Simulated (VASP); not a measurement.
# ScIr (Pm-3m) in VASP: relaxation of cell and atoms with PBEsol

Aim: the relaxation of cell and atoms of ScIr with PBEsol.

All numbers are computed with VASP 6.6.1; they aren't measurements. Logs are shortened: lines on timing, memory, paths and dates and some standing lists are left out, and cuts for length are marked.

### 1 The cell of the first run

It takes space group Pm-3m (No. 221, cubic). The conventional cell has a = 3.206 Å, b = 3.206 Å, c = 3.206 Å, α = 90.00°, β = 90.00°, γ = 90.00°. Within 3.7 Å of Sc (site symmetry m-3m) lie 8 Ir at 2.78 Å and 6 Sc at 3.21 Å. Ir (site symmetry m-3m) has 8 Sc at 2.78 Å and 6 Ir at 3.21 Å within 3.7 Å.

### 2 Relaxation of cell and atoms, PBEsol

INCAR

```
PREC = Accurate
ENCUT = 500
EDIFF = 1E-7
ISMEAR = -1
SIGMA = 0.1
LREAL = False
LASPH = True
NELM = 120
ALGO = Normal
ISIF = 3
LWAVE = False
LCHARG = False
GGA = PS
IBRION = 2
NSW = 100
EDIFFG = -0.002
GGA_COMPAT = False
NELMIN = 4
```

KPOINTS

```
Automatic mesh
0
Gamma
  10 10 10
```

POSCAR

```
ScIr
1.0
    3.2060000000      0.0000000000      0.0000000000
    0.0000000000      3.2060000000      0.0000000000
    0.0000000000      0.0000000000      3.2060000000
Sc Ir
1 1
Direct
    0.5000000000      0.5000000000      0.5000000000
    0.0000000000      0.0000000000      0.0000000000
```

Potentials or basis: VASP PAW PBE potentials, release 64 (Sc_sv, Ir).

The run is started by

```
cat potpaw_PBE.64/Sc_sv/POTCAR potpaw_PBE.64/Ir/POTCAR > POTCAR
mpirun -np 1 vasp_std > vasp.out
```

OUTCAR:

```text
PREC = Accurate
   ENCUT = 500
   EDIFF = 1E-7
   ISMEAR = -1
   LREAL = False
   LASPH = True
   NELM = 120
   ISIF = 3
   GGA = PS
   IBRION = 2
   NSW = 100
   EDIFFG = -0.002
   NELMIN = 4

 ion  position               nearest neighbor table
   1  0.500  0.500  0.500-   2 2.78   2 2.78   2 2.78   2 2.78   2 2.78   2 2.78   2 2.78   2 2.78

   2  0.000  0.000  0.000-   1 2.78   1 2.78   1 2.78   1 2.78   1 2.78   1 2.78   1 2.78   1 2.78

  LATTYP: Found a simple cubic cell.
 ALAT       =     3.2060000000

  Lattice vectors:

 A1 = (   3.2060000000,   0.0000000000,   0.0000000000)
 A2 = (   0.0000000000,   3.2060000000,   0.0000000000)
 A3 = (   0.0000000000,   0.0000000000,   3.2060000000)

Analysis of symmetry for initial positions (statically):
=====================================================================
 Subroutine PRICEL returns:
 Original cell was already a primitive cell.

 Routine SETGRP: Setting up the symmetry group for a
 simple cubic supercell.

 Subroutine GETGRP returns: Found 48 space group operations
 (whereof 48 operations were pure point group operations)
 out of a pool of 48 trial point group operations.

The static configuration has the point symmetry O_h .

Analysis of symmetry for dynamics (positions and initial velocities):
=====================================================================
 Subroutine PRICEL returns:
 Original cell was already a primitive cell.

 Routine SETGRP: Setting up the symmetry group for a
 simple cubic supercell.

 Subroutine GETGRP returns: Found 48 space group operations
 (whereof 48 operations were pure point group operations)
 out of a pool of 48 trial point group operations.

The dynamic configuration has the point symmetry O_h .

 Subroutine INISYM returns: Found 48 space group operations
 (whereof 48 operations are pure point group operations),
 and found     1 'primitive' translations

----------------------------------------------------------------------------------------

                                     Primitive cell

  volume of cell :      32.9527

  direct lattice vectors                    reciprocal lattice vectors
     3.206000000  0.000000000  0.000000000     0.311915159  0.000000000  0.000000000
     0.000000000  3.206000000  0.000000000     0.000000000  0.311915159  0.000000000
     0.000000000  0.000000000  3.206000000     0.000000000  0.000000000  0.311915159

  length of vectors
     3.206000000  3.206000000  3.206000000     0.311915159  0.311915159  0.311915159

  position of ions in fractional coordinates (direct lattice)
     0.500000000  0.500000000  0.500000000
     0.000000000  0.000000000  0.000000000

  ion indices of the primitive-cell ions
   primitive index   ion index
                 1           1
                 2           2

----------------------------------------------------------------------------------------

 KPOINTS: Automatic mesh

Automatic generation of k-mesh.
 Grid dimensions read from file:
 generate k-points for:   10   10   10

 Generating k-lattice:

  Cartesian coordinates                     Fractional coordinates (reciprocal lattice)
     0.031191516  0.000000000  0.000000000     0.100000000  0.000000000  0.000000000
     0.000000000  0.031191516  0.000000000     0.000000000  0.100000000  0.000000000
     0.000000000  0.000000000  0.031191516     0.000000000  0.000000000  0.100000000

  Length of vectors
     0.031191516  0.031191516  0.031191516

  Shift w.r.t. Gamma in fractional coordinates (k-lattice)
     0.000000000  0.000000000  0.000000000

 Subroutine IBZKPT returns following result:
 ===========================================

 Found     56 irreducible k-points:

 Following reciprocal coordinates:
            Coordinates               Weight
  0.000000  0.000000  0.000000      1.000000
  0.100000  0.000000  0.000000      6.000000
  0.200000  0.000000  0.000000      6.000000
  0.300000  0.000000  0.000000      6.000000
  0.400000  0.000000  0.000000      6.000000
  0.500000  0.000000  0.000000      3.000000
[... 16 lines left out ...]
  0.200000  0.100000  0.100000     24.000000
  0.300000  0.100000  0.100000     24.000000
 [... further k-points ...]
   k-points           NKPTS =     56   k-points in BZ     NKDIM =     56   number of bands    NBANDS=     14
   number of dos      NEDOS =    301   number of ions     NIONS =      2
   total plane-waves  NPLWV =  13824
   dimension x,y,z NGX =    24 NGY =   24 NGZ =   24
   dimension x,y,z NGXF=    48 NGYF=   48 NGZF=   48
   ions per type =               1   1
   NGX,Y,Z   is equivalent  to a cutoff of  12.45, 12.45, 12.45 a.u.
   NGXF,Y,Z  is equivalent  to a cutoff of  24.89, 24.89, 24.89 a.u.
 SYSTEM =  unknown system
   PREC   = accura    normal or accurate (medium, high low for compatibility)
   ISTART =      0    job   : 0-new  1-cont  2-samecut
   ICHARG =      2    charge: 1-file 2-atom 10-const
   ISPIN  =      1    spin polarized calculation?
   LNONCOLLINEAR =      F non collinear calculations
   LSORBIT =      F    spin-orbit coupling
   LASPH  =      T    aspherical Exc in radial PAW
   ENCUT  =  500.0 eV  36.75 Ry    6.06 a.u.   5.85  5.85  5.85*2*pi/ulx,y,z
   NELM   =    120;   NELMIN=  4; NELMDL= -5     # of ELM steps
   EDIFF  = 0.1E-06   stopping-criterion for ELM
   LREAL  =      F    real-space projection
   EDIFFG = -.2E-02   stopping-criterion for IOM
   NSW    =    100    number of steps for IOM
   IBRION =      2    ionic relax: 0-MD 1-quasi-New 2-CG
   NFREE  =      1    steps in history (QN), initial steepest desc. (CG)
   ISIF   =      3    stress and relaxation
   ISYM   =      2    0-nonsym 1-usesym 2-fastsym
   POTIM  = 0.5000    time-step for ionic-motion
   TEBEG  =    0.0;   TEEND  =   0.0 temperature during run
   PSTRESS=    0.0 pullay stress
   NELECT =      20.0000    total number of electrons
   NUPDOWN=      -1.0000    fix difference up-down
   EMIN   =  10.00;   EMAX   =-10.00  energy-range for DOS
   EFERMI =   0.00;   METHOD = LEGACY
   ISMEAR =    -1;   SIGMA  =   0.10  broadening in eV -4-tet -1-fermi 0-gaus
   EFERMI_NEDOS =   21; number of points for ismear=-14 and -15
   IALGO  =     38    algorithm
   IMIX   =      4    mixing-type and parameters
     AMIX     =   0.40;   BMIX     =  1.00
     AMIX_MAG =   1.60;   BMIX_MAG =  1.00
  volume/ion in A,a.u.               =      16.48       111.19
  Fermi-wavevector in a.u.,A,eV,Ry     =   1.386079  2.619309 26.139716  1.921215
  Thomas-Fermi vector in A             =   2.510429
   LORBIT       =      0    0 simple, 1 ext, 2 COOP (PROOUT), +10 PAW based schemes
   GGA     = PS    functional components
   LHFCALC =     F    Hartree Fock is set to
   AEXX    =    0.0000 exact exchange contribution
   IVDW    =     0    specifies the selected vdW correction
   LEPSILON=     F    determine dielectric tensor
   LRPA    =     F    only Hartree local field effects (RPA)
 conjugate gradient relaxation of ions
 non-spin polarized calculation
  energy-cutoff  :      500.00
  volume of cell :       32.95
 maximum number of plane-waves:       860
 NGX is ok and might be reduce to    24
   NGX = 11   NGY = 11   NGZ = 11

--------------------------------------- Ionic step        1  -------------------------------------------

 number of electron      20.0000008 magnetization

 Free energy of the ion-electron system (eV)
  ---------------------------------------------------
  ext. energy  EPLUGINS =         0.00000000
  ---------------------------------------------------
  free energy    TOTEN  =       -18.44168690 eV

  energy without entropy =      -18.41324864  energy(sigma->0) =      -18.42746777

------------------------ aborting loop because EDIFF is reached ----------------------------------------

  FORCE on cell =-STRESS in cart. coord.  units (eV):
  Direction    XX          YY          ZZ          XY          YZ          ZX
  --------------------------------------------------------------------------------------
  -------------------------------------------------------------------------------------
  Total       -0.4949708     -0.4949708     -0.4949708      0.0000000      0.0000000      0.0000000
  in kB      -24.0657619    -24.0657619    -24.0657619      0.0000000      0.0000000      0.0000000
  external PRESSURE =     -24.0657619 kB  Pullay stress =       0.0000000 kB
[... 57 lines left out ...]
  energy  without entropy=      -18.4086061920  energy(sigma->0) =      -18.42205886

--------------------------------------- Ionic step        3  -------------------------------------------

 number of electron      20.0000010 magnetization

 Free energy of the ion-electron system (eV)
  ---------------------------------------------------
  ext. energy  EPLUGINS =         0.00000000
  ---------------------------------------------------
  free energy    TOTEN  =       -18.44506719 eV

  energy without entropy =      -18.41722576  energy(sigma->0) =      -18.43114647

 E-fermi :   7.2930     XC(G=0): -12.5559

 val. band max:        7.1316388687   @ k =   0.5000   0.5000   0.5000
 cond. band min:       7.3001629263   @ k =   0.5000   0.5000   0.2000
 fundamental gap:      0.1685240576
 Fermi energy:         7.2929872874

 k-point     1 :       0.0000    0.0000    0.0000
  band No.  band energies     occupation
      1     -41.5718      2.00000
      2     -20.1983      2.00000
      3     -20.1983      2.00000
      4     -20.1983      2.00000
      5      -0.7457      2.00000
      6       2.2726      2.00000
      7       2.2726      2.00000
      8       5.4549      2.00000
      9       5.4549      2.00000
     10       5.4549      2.00000
     11       9.6210      0.00000
     12       9.6210      0.00000
     13      11.7780      0.00000
     14      11.7780      0.00000
[... 375 lines left out ...]
 k-point    24 :       0.3000    0.1000    0.1000
  band No.  band energies     occupation
      1     -41.5444      2.00000
      2     -20.4076      2.00000
      3     -20.2157      2.00000
      4     -20.2156      2.00000
      5       1.1468      2.00000
      6       3.0976      2.00000
      7       3.5001      2.00000
      8       4.9109      2.00000
      9       4.9463      2.00000
     10       5.5614      2.00000
     11       8.6610      0.00000
     12       9.1223      0.00000
     13       9.7061      0.00000
     14       9.8166      0.00000

 [... further k-points ...]

------------------------ aborting loop because EDIFF is reached ----------------------------------------

  FORCE on cell =-STRESS in cart. coord.  units (eV):
  Direction    XX          YY          ZZ          XY          YZ          ZX
  --------------------------------------------------------------------------------------
  -------------------------------------------------------------------------------------
  Total       -0.0020552     -0.0020552     -0.0020552     -0.0000000     -0.0000000      0.0000000
  in kB       -0.1012807     -0.1012807     -0.1012807     -0.0000000     -0.0000000      0.0000000
  external PRESSURE =      -0.1012807 kB  Pullay stress =       0.0000000 kB
[... 17 lines left out ...]
  FREE ENERGIE OF THE ION-ELECTRON SYSTEM (eV)
  ---------------------------------------------------
  free  energy   TOTEN  =       -18.4450671924 eV

  energy  without entropy=      -18.4172257572  energy(sigma->0) =      -18.43114647

 reached required accuracy - stopping structural energy minimisation
```

Wall time 59 s (1 thread of Intel Xeon 8481C, shared host); peak memory 0.16 GiB.

What came out:

```
Free energy                           : -18.4451 eV
Relaxed volume                        : 16.26 Å³/atom
Relaxed cell                          : a = 3.192 Å, b = 3.192 Å, c = 3.192 Å, α = 90.00°, β = 90.00°, γ = 90.00°
Space group after relaxing (to 0.1 Å) : Pm-3m (No. 221)
Energy gained by relaxing             : 1.7 meV/atom
Ionic steps                           : 3
Pressure after relaxing               : 0.0 GPa
Band gap on the k mesh                : zero (bands 10 and 11 overlap by 0.58 eV)
```

The path:
| step | energy change (eV) | largest force (eV/Å) | pressure (GPa) | volume (Å³) |
| --- | --- | --- | --- | --- |
| 1 | 0.0000 | 0.0000 | -2.41 | 32.95 |
| 2 | 0.0062 | 0.0000 | 4.33 | 31.79 |
| 3 | -0.0034 | 0.0000 | -0.01 | 32.51 |

Final structure:
```yaml
crystal:
  lattice:
    - [3.19163, 0.00000, 0.00000]
    - [0.00000, 3.19163, 0.00000]
    - [0.00000, 0.00000, 3.19163]
  atoms:
    - { symbol: Sc, position: [0.50000, 0.50000, 0.50000] }
    - { symbol: Ir, position: [0.00000, 0.00000, 0.00000] }
```

Levels at points of the mesh, in eV from the Fermi level:
| k point | band 7 | band 8 | band 9 | band 10 | band 11 | band 12 | band 13 | band 14 |
| --- | --- | --- | --- | --- | --- | --- | --- | --- |
| (0.00, 0.00, 0.00) | -5.02 | -1.84 | -1.84 | -1.84 | 2.33 | 2.33 | 4.49 | 4.49 |
| (0.50, 0.00, 0.00) | -3.04 | -2.28 | -2.28 | -1.23 | 0.17 | 0.47 | 1.73 | 1.73 |
| (0.50, 0.50, 0.00) | -3.24 | -3.24 | -0.24 | 0.36 | 0.87 | 0.87 | 2.89 | 4.46 |
| (0.50, 0.50, 0.50) | -3.66 | -1.08 | -1.08 | -1.08 | -0.16 | -0.16 | 4.55 | 4.56 |

Caveat: the PAW data sets were made with another functional, which shifts forces and pressure a little; spin-orbit coupling is left out, which moves the levels of the heavy elements.

The gap in the log of VASP goes by the Fermi energy; the results here count the filled bands.